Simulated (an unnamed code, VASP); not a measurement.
# CdO (Monteponite): VASP beside the unnamed code, part 2 of 2

Aim: how closely do two programs agree when they are given the same cell, functional and k mesh? The cell is taken from a series of VASP runs on this material, whose earlier steps may have relaxed, scaled or displaced it; both programs get it as it stands.

VASP 6.6.1 and the unnamed code.

So far: The starting structure; the unnamed code: band structure, HSE06, spin-orbit coupling.

## (3) VASP: band structure, HSE06, spin-orbit coupling

Level of this step: HSE06, spin-orbit coupling; plane waves and PAW (Cd, O) (VASP).

The same cell, functional, mesh and smearing now go to VASP, with its own data sets and cutoff.

Lines of VASP's logs that name or quote its potential files are left out.

The run reads the wave functions of an earlier VASP run, which isn't shown here.

File INCAR:

```
SYSTEM = CdO
PREC = Accurate
ENCUT = 460
EDIFF = 1E-06
NELM = 100
ISMEAR = 0
SIGMA = 0.03
LREAL = .FALSE.
ALGO = Normal
LHFCALC = .TRUE.
AEXX = 0.25
GGA = PE
HFSCREEN = 0.2
LASPH = .TRUE.
LNONCOLLINEAR = .TRUE.
MAGMOM = 0 0 0 0 0 0
NBANDS = 30
GGA_COMPAT = .FALSE.
LSORBIT = .TRUE.
PRECFOCK = Fast
LORBIT = 11
LWAVE = .FALSE.
LCHARG = .FALSE.
KPAR = 4
```

File POSCAR:

```
CdO
1.0
    0.0000000000      2.3476500000      2.3476500000
    2.3476500000      0.0000000000      2.3476500000
    2.3476500000      2.3476500000      0.0000000000
Cd O
1 1
Direct
    0.0000000000      0.0000000000      0.0000000000
    0.5000000000      0.5000000000      0.5000000000
```

File KPOINTS:

```
Automatic mesh
0
Gamma
5 5 5
0 0 0
```

File KPOINTS_OPT:

```
Line mode
10
Line-mode
Reciprocal
  0.00000000   0.00000000   0.00000000 GAMMA
  0.50000000   0.00000000   0.50000000 X

  0.50000000   0.00000000   0.50000000 X
  0.50000000   0.25000000   0.75000000 W

  0.50000000   0.25000000   0.75000000 W
  0.37500000   0.37500000   0.75000000 K

  0.37500000   0.37500000   0.75000000 K
  0.00000000   0.00000000   0.00000000 GAMMA

  0.00000000   0.00000000   0.00000000 GAMMA
  0.50000000   0.50000000   0.50000000 L

  0.50000000   0.50000000   0.50000000 L
  0.62500000   0.25000000   0.62500000 U

  0.62500000   0.25000000   0.62500000 U
  0.50000000   0.25000000   0.75000000 W

  0.50000000   0.25000000   0.75000000 W
  0.50000000   0.50000000   0.50000000 L

  0.50000000   0.50000000   0.50000000 L
  0.37500000   0.37500000   0.75000000 K

  0.62500000   0.25000000   0.62500000 U
  0.50000000   0.00000000   0.50000000 X
```

PAW data sets: Cd and O (PBE family, release 64).

Run with:

```sh
$ mpirun -np 4 vasp_ncl
```

Numbers of over 12 decimals in the logs are rounded to 6 here.

The log of the run:

```text
[banner, memory and clock lines left out]
running    4 mpi-ranks, on    1 nodes
 distrk:  each k-point on    1 cores,    4 groups
 distr:  one band on    1 cores,    1 groups

 POSCAR found type information on POSCAR CdO
 POSCAR found :  2 types and       2 ions
 LDA part: xc-table for (Slater+PW92), standard interpolation
 found WAVECAR, reading the header
 POSCAR, INCAR and KPOINTS ok, starting setup
 FFT: planning ... GRIDC
 FFT: planning ... GRID_SOFT
 FFT: planning ... GRID
 reading WAVECAR
 the WAVECAR file was read successfully
 initial charge from wavefunction
 entering main loop
       N       E                     dE             d eps       ncg     rms          rms(c)
DAV:   1    -0.100854103425E+02   -0.10085E+02   -0.97189E-01   606   0.133E+01    0.274E+00
DAV:   2    -0.100470535243E+02    0.38357E-01   -0.12675E-01   612   0.413E+00    0.127E+00
DAV:   3    -0.100401904394E+02    0.68631E-02   -0.29651E-02   666   0.201E+00    0.713E-01
DAV:   4    -0.100395506799E+02    0.63976E-03   -0.25434E-03   702   0.868E-01    0.413E-01
DAV:   5    -0.100392141662E+02    0.33651E-03   -0.79434E-04   654   0.338E-01    0.249E-01
DAV:   6    -0.100391320872E+02    0.82079E-04   -0.74082E-05   642   0.940E-02    0.145E-01
DAV:   7    -0.100390957857E+02    0.36301E-04   -0.10857E-05   648   0.446E-02    0.860E-02
DAV:   8    -0.100390864585E+02    0.93272E-05   -0.57977E-06   654   0.283E-02    0.526E-02
DAV:   9    -0.100390831091E+02    0.33494E-05   -0.15109E-06   582   0.147E-02    0.321E-02
DAV:  10    -0.100390820366E+02    0.10725E-05   -0.49530E-07   336   0.755E-03    0.192E-02
DAV:  11    -0.100390816692E+02    0.36742E-06   -0.13985E-07   336   0.447E-03
   1 F= -.10039082E+02 E0= -.10039082E+02  d E =-.537980E-29  mag=     0.0000     0.0000     0.0000
 Start KPOINTS_OPT (optional k-point list driver)
k-point batch [1-10\100]
       N       E                     dE             ncg
DAV:   1     0.695862445047E+03   -0.25608E+04      616
DAV:   2    -0.965761268376E+03   -0.16616E+04      654
DAV:   3    -0.105358795678E+04   -0.87827E+02      686
DAV:   4    -0.105467706826E+04   -0.10891E+01      730
DAV:   5    -0.105468119711E+04   -0.41288E-02      712
DAV:   6    -0.105468121457E+04   -0.17467E-04      700
DAV:   7    -0.105468121464E+04   -0.65844E-07      492
[...]
k-point batch [91-100\100]
       N       E                     dE             ncg
DAV:   1     0.656695916840E+03   -0.65770E+04      608
DAV:   2    -0.989237742038E+03   -0.16459E+04      714
DAV:   3    -0.107466139306E+04   -0.85424E+02      678
DAV:   4    -0.107559581281E+04   -0.93442E+00      708
DAV:   5    -0.107559919385E+04   -0.33810E-02      702
DAV:   6    -0.107559920699E+04   -0.13144E-04      696
DAV:   7    -0.107559920705E+04   -0.52896E-07      450
```

From OUTCAR (step 3):

```text
ion  position               nearest neighbor table
   1  0.000  0.000  0.000-   2 2.35   2 2.35   2 2.35   2 2.35   2 2.35   2 2.35
   2  0.500  0.500  0.500-   1 2.35   1 2.35   1 2.35   1 2.35   1 2.35   1 2.35

  LATTYP: Found a face centered cubic cell.
 ALAT       =     4.6953000000

 Subroutine GETGRP returns: Found 48 space group operations
 (whereof 48 operations were pure point group operations)

The static configuration has the point symmetry O_h .

 Found     10 irreducible k-points:

   k-points           NKPTS =     10   k-points in BZ     NKDIM =    125   number of bands    NBANDS=     30

   dimension x,y,z NGX =    24 NGY =   24 NGZ =   24
   dimension x,y,z NGXF=    48 NGYF=   48 NGZF=   48

   ENCUT  =  460.0 eV  33.81 Ry    5.81 a.u.   5.81  5.81  5.81*2*pi/ulx,y,z

   NELECT =      18.0000    total number of electrons

 k-points in reciprocal lattice and weights: Automatic mesh
   0.00000000  0.00000000  0.00000000       0.008
   0.20000000  0.00000000  0.00000000       0.064
   0.40000000  0.00000000  0.00000000       0.064
   0.20000000  0.20000000  0.00000000       0.048
   0.40000000  0.20000000  0.00000000       0.192
  -0.40000000  0.20000000  0.00000000       0.192
  -0.20000000  0.20000000  0.00000000       0.096
   0.40000000  0.40000000  0.00000000       0.048
  -0.40000000  0.40000000  0.00000000       0.096
  -0.40000000  0.40000000  0.20000000       0.192

  exchange ACFDT corr.  =         0.00000000  see jH, gK, PRB 81, 115126

 average (electrostatic) potential at core
       1 -31.2318       2 -65.6766

 E-fermi :   1.1320

 k-point     1 :       0.0000    0.0000    0.0000
  band No.  band energies     occupation
    ...
     14      -0.4065      1.00000
     15      -0.3209      1.00000
     16      -0.3209      1.00000
     17      -0.3209      1.00000
     18      -0.3209      1.00000
     19       1.9307      0.00000
     20       1.9307      0.00000
     21      17.6033      0.00000
     22      17.6033      0.00000
     23      19.7913      0.00000
    ...

 k-point     2 :       0.2000    0.0000    0.0000
  band No.  band energies     occupation
    ...
     14      -2.1388      1.00000
     15       0.1303      1.00000
     16       0.1303      1.00000
     17       0.1538      1.00000
     18       0.1538      1.00000
     19       4.3392      0.00000
     20       4.3392      0.00000
     21      14.1124      0.00000
     22      14.1124      0.00000
     23      17.4325      0.00000
    ...

 k-point     3 :       0.4000    0.0000    0.0000
  band No.  band energies     occupation
    ...
     14      -3.0532      1.00000
     15       0.8826      1.00000
     16       0.8826      1.00000
     17       0.8984      1.00000
     18       0.8984      1.00000
     19       6.6173      0.00000
     20       6.6173      0.00000
     21      10.8258      0.00000
     22      10.8258      0.00000
     23      14.9564      0.00000
    ...

  energy-cutoff  :      460.00
  volume of cell :       25.88
      direct lattice vectors                 reciprocal lattice vectors
     0.000000000  2.347650000  2.347650000    -0.212978936  0.212978936  0.212978936
     2.347650000  0.000000000  2.347650000     0.212978936 -0.212978936  0.212978936
     2.347650000  2.347650000  0.000000000     0.212978936  0.212978936 -0.212978936

 POSITION                                       TOTAL-FORCE (eV/Angst)
 -----------------------------------------------------------------------------------
      0.00000      0.00000      0.00000        -0.000000     -0.000000     -0.000000
      2.34765      2.34765      2.34765         0.000000      0.000000      0.000000
 -----------------------------------------------------------------------------------
    total drift:                               -0.000001     -0.000006     -0.000009

  FREE ENERGIE OF THE ION-ELECTRON SYSTEM (eV)
  ---------------------------------------------------
  free  energy   TOTEN  =       -10.0390816692 eV

  energy  without entropy=      -10.0390816692  energy(sigma->0) =      -10.03908167

 Spin-Orbit-Coupling matrix elements
 Ion:    1  E_soc:     -0.0474611
 Ion:    2  E_soc:     -0.0004004

 total charge
# of ion       s       p       d       tot
------------------------------------------
    1        0.300   0.251   9.693  10.244
    2        1.576   3.409   0.000   4.985
--------------------------------------------------
tot          1.876   3.660   9.693  15.229

 magnetization (x)
# of ion       s       p       d       tot
------------------------------------------
    1       -0.000   0.000   0.000  -0.000
    2        0.000  -0.000   0.000  -0.000
--------------------------------------------------
tot         -0.000  -0.000   0.000  -0.000

 magnetization (y)
# of ion       s       p       d       tot
------------------------------------------
    1        0.000  -0.000   0.000  -0.000
    2       -0.000  -0.000   0.000  -0.000
--------------------------------------------------
tot         -0.000  -0.000   0.000  -0.000

 magnetization (z)
# of ion       s       p       d       tot
------------------------------------------
    1        0.000   0.000   0.000   0.000
    2        0.000  -0.000   0.000  -0.000
--------------------------------------------------
tot          0.000  -0.000   0.000  -0.000

[... 3 further parts left out ...]
```

## (4) Side by side

Known differences besides the potentials themselves: spin-orbit coupling enters by fully relativistic files in the unnamed code and inside the spheres in VASP; exact exchange at q = 0 is treated differently, which shows on coarse meshes; VASP keeps PBE cores, the unnamed code makes them for the functional; the data sets hold 26 valence electrons in the unnamed code (fully relativistic PAW (standard-fr) files) and 18 in VASP; the cutoff is 420 eV in the unnamed code and 460 eV in VASP; VASP takes a coarser grid for exact exchange (PRECFOCK = Fast). Total energies have different zeros and are not compared.

The two programs side by side:

| quantity | unnamed code | VASP | difference |
| --- | --- | --- | --- |
| gap over the path points (eV) | 0.928 | 0.903 | +0.024 |

Levels at points of the path, from each program's valence-band top (eV; 8 filled, then empty):

| k (reciprocal lattice) | unnamed code | VASP |
| --- | --- | --- |
| 0.000 0.000 0.000 | -7.11 -7.11 -1.47 -1.47 -1.39 -1.39 -1.39 -1.39 0.93 0.93 | -7.07 -7.07 -1.43 -1.43 -1.35 -1.35 -1.35 -1.35 0.90 0.90 |
| 0.500 0.000 0.500 | -6.36 -6.36 -4.62 -4.62 -2.53 -2.53 -2.44 -2.44 5.66 5.66 | -6.33 -6.33 -4.63 -4.63 -2.51 -2.51 -2.42 -2.42 5.63 5.63 |
| 0.500 0.222 0.722 | -6.46 -6.46 -3.42 -3.42 -3.07 -3.07 -1.96 -1.96 7.80 7.80 | -6.42 -6.42 -3.42 -3.42 -3.07 -3.07 -1.95 -1.95 7.79 7.79 |
| 0.403 0.347 0.750 | -6.63 -6.63 -3.65 -3.65 -3.06 -3.06 -1.44 -1.44 7.35 7.35 | -6.59 -6.59 -3.65 -3.65 -3.05 -3.05 -1.43 -1.43 7.33 7.33 |
| 0.125 0.125 0.250 | -7.06 -7.06 -2.97 -2.97 -1.56 -1.56 -0.66 -0.66 3.51 3.51 | -7.02 -7.02 -2.96 -2.96 -1.53 -1.53 -0.63 -0.63 3.50 3.50 |
| 0.278 0.278 0.278 | -7.07 -7.07 -3.72 -3.72 -0.58 -0.58 -0.57 -0.57 4.41 4.41 | -7.04 -7.04 -3.71 -3.71 -0.56 -0.56 -0.56 -0.56 4.40 4.40 |
| 0.500 0.500 0.500 | -6.91 -6.91 -4.13 -4.13 -0.02 -0.02 0.00 0.00 5.87 5.87 | -6.88 -6.88 -4.13 -4.13 -0.02 -0.02 0.00 0.00 5.89 5.89 |
| 0.556 0.389 0.556 | -6.89 -6.89 -4.02 -4.02 -1.19 -1.19 -0.38 -0.38 7.20 7.20 | -6.86 -6.86 -4.02 -4.02 -1.19 -1.19 -0.38 -0.38 7.23 7.23 |
| 0.583 0.250 0.667 | -6.60 -6.60 -3.62 -3.62 -3.05 -3.05 -1.52 -1.52 7.43 7.43 | -6.56 -6.56 -3.62 -3.62 -3.05 -3.05 -1.51 -1.51 7.41 7.41 |
| 0.500 0.306 0.694 | -6.59 -6.59 -3.52 -3.52 -2.86 -2.86 -1.52 -1.52 8.08 8.08 | -6.56 -6.56 -3.52 -3.52 -2.86 -2.86 -1.51 -1.51 8.07 8.07 |

Among the levels compared at these points, filled levels agree within 40 meV and empty ones within 26 meV.

## (5) Results

```
difference in gap over the path points (band structure, HSE06, spin-orbit coupling) : 0.024 eV
```

**Reading.** The difference in gap over the path points is 0.024 eV (band structure, HSE06, spin-orbit coupling), within the 0.08 eV picked in this series as the mark of a large difference. How closely two codes agree says nothing of how well the functional describes the real material.

[Lines on the potential files, build, host, timing and source positions are cut from VASP's logs without a mark.]

[Logs are printed without paths, hosts, clocks, repeated set-up lines and the standing remarks that a program may print on its own settings, such as how far it seeks lower states.]

[Hosts, paths, dates, database ids (printed as entryN), source tags and the programs' standing remarks are cut or masked in the printed files.]
